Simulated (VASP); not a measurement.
# SrMg (R-3m) in VASP: notebook, part 2 of 2

VASP 6.6.1. The steps go on from the part before.

### Step 4. Single point, PBEsol

This run uses another cell than the first one, of 40.28 Å³/atom.

The input, INCAR:

```
PREC = Accurate
ENCUT = 520
EDIFF = 1E-6
ISMEAR = -1
SIGMA = 0.15
LREAL = False
LASPH = True
NELM = 80
ALGO = Normal
ISIF = 2
LWAVE = False
LCHARG = False
GGA = PS
NBANDS = 13
```

The input, KPOINTS:

```
regular mesh
0
Gamma
  8 8 8
```

The input, POSCAR:

```
SrMg
1.0
    2.0485904618      1.1827544341      5.5407630318
   -2.0485904618      1.1827544341      5.5407630318
    0.0000000000     -2.3655088682      5.5407630318
Sr Mg
1 1
Direct
    0.5000000000      0.5000000000      0.5000000000
    0.0000000000      0.0000000000      0.0000000000
```

Potentials or basis: VASP PAW PBE potentials, release 64 (Sr_sv, Mg).

Started as:

```bash
$ cat potpaw_PBE.64/Sr_sv/POTCAR potpaw_PBE.64/Mg/POTCAR > POTCAR
$ mpirun -np 1 vasp_std > vasp.out
```

OUTCAR:

```text
PREC = Accurate
   ENCUT = 520
   EDIFF = 1E-6
   ISMEAR = -1
   LREAL = False
   LASPH = True
   NELM = 80
   ISIF = 2
   GGA = PS

 ion  position               nearest neighbor table
   1  0.500  0.500  0.500-   2 3.64   2 3.64   2 3.64   2 3.64   2 3.64   2 3.64
   2  0.000  0.000  0.000-   1 3.64   1 3.64   1 3.64   1 3.64   1 3.64   1 3.64

  LATTYP: Found a trigonal (rhomboedric) cell.
 ALAT       =     6.0245901027
 COS(alpha) =     0.7687480670

  Lattice vectors:

 A1 = (   2.0485904618,   1.1827544341,   5.5407630318)
 A2 = (  -2.0485904618,   1.1827544341,   5.5407630318)
 A3 = (   0.0000000000,  -2.3655088682,   5.5407630318)

Analysis of symmetry for initial positions (statically):
=====================================================================
 Subroutine PRICEL returns:
 Original cell was already a primitive cell.

 Routine SETGRP: Setting up the symmetry group for a
 trigonal (rhombohedral) supercell.

 Subroutine GETGRP returns: Found 12 space group operations
 (whereof 12 operations were pure point group operations)
 out of a pool of 12 trial point group operations.

The static configuration has the point symmetry D_3d.

Analysis of symmetry for dynamics (positions and initial velocities):
=====================================================================
 Subroutine PRICEL returns:
 Original cell was already a primitive cell.

 Routine SETGRP: Setting up the symmetry group for a
 trigonal (rhombohedral) supercell.

 Subroutine GETGRP returns: Found 12 space group operations
 (whereof 12 operations were pure point group operations)
 out of a pool of 12 trial point group operations.

The dynamic configuration has the point symmetry D_3d.

 Subroutine INISYM returns: Found 12 space group operations
 (whereof 12 operations are pure point group operations),
 and found     1 'primitive' translations

----------------------------------------------------------------------------------------
[... 121 lines left out ...]
   IVDW    =     0    specifies the selected vdW correction
   LEPSILON=     F    determine dielectric tensor
   LRPA    =     F    only Hartree local field effects (RPA)
 non-spin polarized calculation
  energy-cutoff  :      520.00
  volume of cell :       80.55
 maximum number of plane-waves:      2205
 NGX is ok and might be reduce to    48
   NGX = 23   NGY = 23   NGZ = 23

 number of electron      12.0000000 magnetization

 Free energy of the ion-electron system (eV)
  ---------------------------------------------------
  ext. energy  EPLUGINS =         0.00000000
  ---------------------------------------------------
  free energy    TOTEN  =        -3.37309277 eV

  energy without entropy =       -3.21981358  energy(sigma->0) =       -3.29645317

 E-fermi :   1.4228     XC(G=0):  -7.7013

 val. band max:        1.4150131911   @ k =   0.5000   0.1250   0.1250
 cond. band min:       1.4362945112   @ k =  -0.3750   0.2500   0.2500
 fundamental gap:      0.0212813200
 Fermi energy:         1.4228273397

 k-point     1 :       0.0000    0.0000    0.0000
  band No.  band energies     occupation
      1     -34.6162      2.00000
      2     -16.6562      2.00000
      3     -16.5258      2.00000
      4     -16.5258      2.00000
      5      -3.1341      2.00000
      6       1.1880      1.65432
      7       2.0386      0.03244
      8       4.2031      0.00000
      9       4.2031      0.00000
     10       5.4443      0.00000
     11       5.4443      0.00000
     12       7.6545      0.00000
     13       7.8847      0.00000
[... 354 lines left out ...]
  band No.  band energies     occupation
      1     -34.6077      2.00000
      2     -16.6464      2.00000
      3     -16.6402      2.00000
      4     -16.5537      2.00000
      5      -2.0879      2.00000
      6       0.7349      1.97982
      7       2.5850      0.00086
      8       3.1741      0.00002
      9       4.4848      0.00000
     10       4.4922      0.00000
     11       5.1873      0.00000
     12       6.4331      0.00000
     13       7.3163      0.00000

 [... further k-points ...]

------------------------ aborting loop because EDIFF is reached ----------------------------------------

  FORCE on cell =-STRESS in cart. coord.  units (eV):
  Direction    XX          YY          ZZ          XY          YZ          ZX
  --------------------------------------------------------------------------------------
  -------------------------------------------------------------------------------------
  Total       -0.5217790     -0.5217792     -0.1123991      0.0000000     -0.0000000      0.0000000
  in kB      -10.3783099    -10.3783130     -2.2356454      0.0000000     -0.0000000      0.0000000
  external PRESSURE =      -7.6640894 kB  Pullay stress =       0.0000000 kB

 VOLUME and BASIS-vectors are now :
 -----------------------------------------------------------------------------
  energy-cutoff  :      520.00
  volume of cell :       80.55
      direct lattice vectors                 reciprocal lattice vectors
     2.048590462  1.182754434  5.540763032     0.244070257  0.140914007  0.060160186
    -2.048590462  1.182754434  5.540763032    -0.244070257  0.140914007  0.060160186
     0.000000000 -2.365508868  5.540763032     0.000000000 -0.281828014  0.060160186

 POSITION                                       TOTAL-FORCE (eV/Angst)
 -----------------------------------------------------------------------------------
      0.00000      0.00000      8.31114         0.000000     -0.000000      0.000000
      0.00000      0.00000      0.00000        -0.000000      0.000000     -0.000000
 -----------------------------------------------------------------------------------
    total drift:                                0.000000      0.000000     -0.000000

  FREE ENERGIE OF THE ION-ELECTRON SYSTEM (eV)
  ---------------------------------------------------
  free  energy   TOTEN  =        -3.3730927667 eV

  energy  without entropy=       -3.2198135822  energy(sigma->0) =       -3.29645317
```

It took 2.2 min on 1 thread of Intel Xeon 8259CL, shared host; peak memory 0.35 GiB.

Results:

```
Free energy            : -3.3731 eV
Pressure               : -0.8 GPa
Band gap on the k mesh : zero (bands 6 and 7 overlap by 0.56 eV)
```

Caveat: the PAW data sets were made with another functional, which shifts forces and pressure a little.

### Step 5. Single point, PBEsol

This run uses another cell than the first one, of 41.47 Å³/atom.

The input, INCAR:

```
ALGO = Normal ; EDIFF = 1E-6
ENCUT = 520 ; GGA = PS
ISIF = 2 ; ISMEAR = -1
LASPH = True ; LCHARG = False
LREAL = False ; LWAVE = False
NBANDS = 13 ; NELM = 60
PREC = Accurate ; SIGMA = 0.15
```

The input, KPOINTS:

```
k-points
0
Gamma
  8 8 8
```

The input, POSCAR:

```
SrMg
1.0
    2.0686759628      1.1943508053      5.5950877022
   -2.0686759628      1.1943508053      5.5950877022
    0.0000000000     -2.3887016106      5.5950877022
Sr Mg
1 1
Direct
    0.5000000000      0.5000000000      0.5000000000
    0.0000000000      0.0000000000      0.0000000000
```

Started as:

```bash
$ cat potpaw_PBE.64/Sr_sv/POTCAR potpaw_PBE.64/Mg/POTCAR > POTCAR
$ mpirun -np 1 vasp_std > vasp.out
```

Run time: 2.2 min. Hardware: 1 thread of Intel Xeon 8259CL, shared host; peak memory 0.37 GiB.

Results (log left out):

| Quantity | Value |
| --- | --- |
| Free energy | -3.3586 eV |
| Pressure | -1.2 GPa |
| Band gap on the k mesh | zero (bands 6 and 7 overlap by 0.55 eV) |

Stress tensor (GPa, compression positive):
```
-1.38  0.00  0.00
 0.00 -1.38  0.00
 0.00  0.00 -0.75
```

Levels at points of the mesh, in eV from the Fermi level:
| k point | band 2 | band 3 | band 4 | band 5 | band 6 | band 7 | band 8 | band 9 | band 10 | band 11 |
| --- | --- | --- | --- | --- | --- | --- | --- | --- | --- | --- |
| (0.00, 0.00, 0.00) | -18.14 | -18.02 | -18.02 | -4.49 | -0.23 | 0.58 | 2.75 | 2.75 | 3.95 | 3.95 |
| (0.50, 0.00, 0.00) | -18.23 | -18.10 | -18.07 | -1.48 | -1.38 | -0.09 | 1.72 | 2.54 | 2.66 | 5.06 |
| (0.50, 0.50, 0.00) | -18.23 | -18.11 | -18.07 | -1.94 | -0.50 | 0.14 | 0.93 | 2.12 | 3.50 | 4.06 |
| (0.50, 0.50, 0.50) | -18.14 | -18.02 | -18.02 | -3.43 | -2.73 | 2.21 | 2.62 | 2.62 | 4.15 | 4.15 |

Caveat: the PAW data sets were made with another functional, which shifts forces and pressure a little.

### Step 6. Single point, PBEsol

This run uses another cell than the first one, of 42.67 Å³/atom.

The input, INCAR:

```
PREC = Accurate
ENCUT = 520
EDIFF = 1E-6
ISMEAR = -1
SIGMA = 0.15
LREAL = F
LASPH = T
NELM = 80
ALGO = Normal
ISIF = 2
LWAVE = F
LCHARG = F
GGA = PS
NBANDS = 13
```

The input, KPOINTS:

```
Automatic mesh
0
Gamma
  8 8 8
```

The input, POSCAR:

```
SrMg
1.0
    2.0883788245      1.2057262595      5.6483774590
   -2.0883788245      1.2057262595      5.6483774590
    0.0000000000     -2.4114525190      5.6483774590
Sr Mg
1 1
Direct
    0.5000000000      0.5000000000      0.5000000000
    0.0000000000      0.0000000000      0.0000000000
```

Potentials or basis: VASP PAW PBE potentials, release 64 (Sr_sv, Mg).

Started as:

```bash
$ cat potpaw_PBE.64/Sr_sv/POTCAR potpaw_PBE.64/Mg/POTCAR > POTCAR
$ mpirun -np 1 vasp_std > vasp.out
```

OUTCAR:

```text
PREC = Accurate
   ENCUT = 520
   EDIFF = 1E-6
   ISMEAR = -1
   LREAL = F
   LASPH = T
   NELM = 80
   ISIF = 2
   GGA = PS

 ion  position               nearest neighbor table
   1  0.500  0.500  0.500-   2 3.71   2 3.71   2 3.71   2 3.71   2 3.71   2 3.71
   2  0.000  0.000  0.000-   1 3.71   1 3.71   1 3.71   1 3.71   1 3.71   1 3.71

  LATTYP: Found a trigonal (rhomboedric) cell.
 ALAT       =     6.1416015702
 COS(alpha) =     0.7687480670

  Lattice vectors:

 A1 = (   2.0883788245,   1.2057262595,   5.6483774590)
 A2 = (  -2.0883788245,   1.2057262595,   5.6483774590)
 A3 = (   0.0000000000,  -2.4114525190,   5.6483774590)

Analysis of symmetry for initial positions (statically):
=====================================================================
 Subroutine PRICEL returns:
 Original cell was already a primitive cell.

 Routine SETGRP: Setting up the symmetry group for a
 trigonal (rhombohedral) supercell.

 Subroutine GETGRP returns: Found 12 space group operations
 (whereof 12 operations were pure point group operations)
 out of a pool of 12 trial point group operations.

[... 174 lines left out ...]
      4     -16.8650      2.00000
      5      -3.2073      2.00000
      6       0.9967      1.62983
      7       1.7679      0.05024
      8       3.9307      0.00000
      9       3.9307      0.00000
     10       5.1042      0.00000
     11       5.1042      0.00000
     12       7.0783      0.00000
     13       7.3844      0.00000
[... 354 lines left out ...]
  band No.  band energies     occupation
      1     -34.9419      2.00000
      2     -16.9632      2.00000
      3     -16.9602      2.00000
      4     -16.8879      2.00000
      5      -2.2091      2.00000
      6       0.5267      1.98041
      7       2.3560      0.00102
      8       2.9359      0.00002
      9       4.1537      0.00000
     10       4.1811      0.00000
     11       4.8540      0.00000
     12       5.9916      0.00000
     13       6.9550      0.00000

 [... further k-points ...]

------------------------ aborting loop because EDIFF is reached ----------------------------------------

  FORCE on cell =-STRESS in cart. coord.  units (eV):
  Direction    XX          YY          ZZ          XY          YZ          ZX
  --------------------------------------------------------------------------------------
  -------------------------------------------------------------------------------------
  Total       -0.8895573     -0.8895575     -0.6472751      0.0000000      0.0000000      0.0000000
  in kB      -16.7013485    -16.7013535    -12.1525248      0.0000000      0.0000000      0.0000000
  external PRESSURE =     -15.1850756 kB  Pullay stress =       0.0000000 kB

 VOLUME and BASIS-vectors are now :
 -----------------------------------------------------------------------------
  energy-cutoff  :      520.00
  volume of cell :       85.34
      direct lattice vectors                 reciprocal lattice vectors
     2.088378824  1.205726260  5.648377459     0.239420164  0.138229275  0.059013998
    -2.088378824  1.205726260  5.648377459    -0.239420164  0.138229275  0.059013998
     0.000000000 -2.411452519  5.648377459     0.000000000 -0.276458550  0.059013998

 POSITION                                       TOTAL-FORCE (eV/Angst)
 -----------------------------------------------------------------------------------
      0.00000      0.00000      8.47257         0.000000     -0.000000      0.000000
      0.00000      0.00000      0.00000        -0.000000      0.000000     -0.000000
 -----------------------------------------------------------------------------------
    total drift:                                0.000000      0.000000     -0.000000

  FREE ENERGIE OF THE ION-ELECTRON SYSTEM (eV)
  ---------------------------------------------------
  free  energy   TOTEN  =        -3.3384701204 eV

  energy  without entropy=       -3.1849329822  energy(sigma->0) =       -3.26170155
```

OSZICAR:

```text
N       E                     dE             d eps       ncg     rms          rms(c)
DAV:   1     0.464818737069E+02    0.46482E+02   -0.52930E+03  1690   0.729E+02
DAV:   2     0.282230732438E+00   -0.46200E+02   -0.45041E+02  2058   0.156E+02
DAV:   3    -0.331777875363E+01   -0.36000E+01   -0.35737E+01  3153   0.319E+01
DAV:   4    -0.338537446693E+01   -0.67596E-01   -0.67547E-01  2109   0.405E+00
DAV:   5    -0.338676441447E+01   -0.13899E-02   -0.13898E-02  2682   0.477E-01    0.151E+01
DAV:   6    -0.334541655964E+01    0.41348E-01   -0.74744E-02  2064   0.126E+00    0.776E+00
DAV:   7    -0.333953642706E+01    0.58801E-02   -0.48794E-02  2236   0.130E+00    0.615E-01
DAV:   8    -0.333840754626E+01    0.11289E-02   -0.62974E-03  2023   0.409E-01    0.205E-01
DAV:   9    -0.333845971358E+01   -0.52167E-04   -0.34541E-04  2435   0.108E-01    0.448E-02
DAV:  10    -0.333846735755E+01   -0.76440E-05   -0.45811E-05  2328   0.278E-02    0.150E-02
DAV:  11    -0.333847025464E+01   -0.28971E-05   -0.27408E-06  2247   0.123E-02    0.107E-02
DAV:  12    -0.333847012039E+01    0.13426E-06   -0.22302E-07  1320   0.338E-03
   1 F= -.33384701E+01 E0= -.32617016E+01  d E =-.153537E+00
```

stdout:

```text
POSCAR found type information on POSCAR SrMg
 POSCAR found :  2 types and       2 ions
 scaLAPACK will be used
 -----------------------------------------------------------------------------
|                                                                             |
|                                                                             |
|     You enforced a specific xc type in the INCAR file but a different       |
|     I HOPE YOU KNOW WHAT YOU ARE DOING!                                     |
|                                                                             |
 -----------------------------------------------------------------------------

 LDA part: xc-table for (Slater+PW92), standard interpolation
 POSCAR, INCAR and KPOINTS ok, starting setup
 FFT: planning ... GRIDC
 FFT: planning ... GRID_SOFT
 FFT: planning ... GRID
 WAVECAR not read
 entering main loop
```

Wall time 2.5 min (1 thread of Intel Xeon 8259CL, shared host); peak memory 0.37 GiB.

What came out:

| Quantity | Value |
| --- | --- |
| Free energy | -3.3385 eV |
| Pressure | -1.5 GPa |
| Band gap on the k mesh | zero (bands 6 and 7 overlap by 0.55 eV) |

Stress tensor (GPa, compression positive):
```
-1.67  0.00  0.00
 0.00 -1.67  0.00
 0.00  0.00 -1.22
```

Caveat: the PAW data sets were made with another functional, which shifts forces and pressure a little.

### Step 7. The runs side by side

| cell | gap on the mesh (eV) | pressure (GPa) |
| --- | --- | --- |
| a = 5.903 Å, angles 39.8°, 2 atoms | none | 0.2 |
| a = 5.964 Å, angles 39.8°, 2 atoms | none | -0.3 |
| a = 6.025 Å, angles 39.8°, 2 atoms | none | -0.8 |
| a = 6.084 Å, angles 39.8°, 2 atoms | none | -1.2 |
| a = 6.142 Å, angles 39.8°, 2 atoms | none | -1.5 |

Alike in all rows: task single point; level PBEsol; potentials or basis VASP PAW PBE potentials, release 64 (Sr_sv, Mg); no spin polarisation; k mesh 8 × 8 × 8; cutoff (eV) 520; smearing fermi-dirac 0.15 eV.

Caveats: the PAW data sets were made with another functional, which shifts forces and pressure a little.

Total energies depend on the potentials used, so only differences within one code and one set of settings carry meaning.
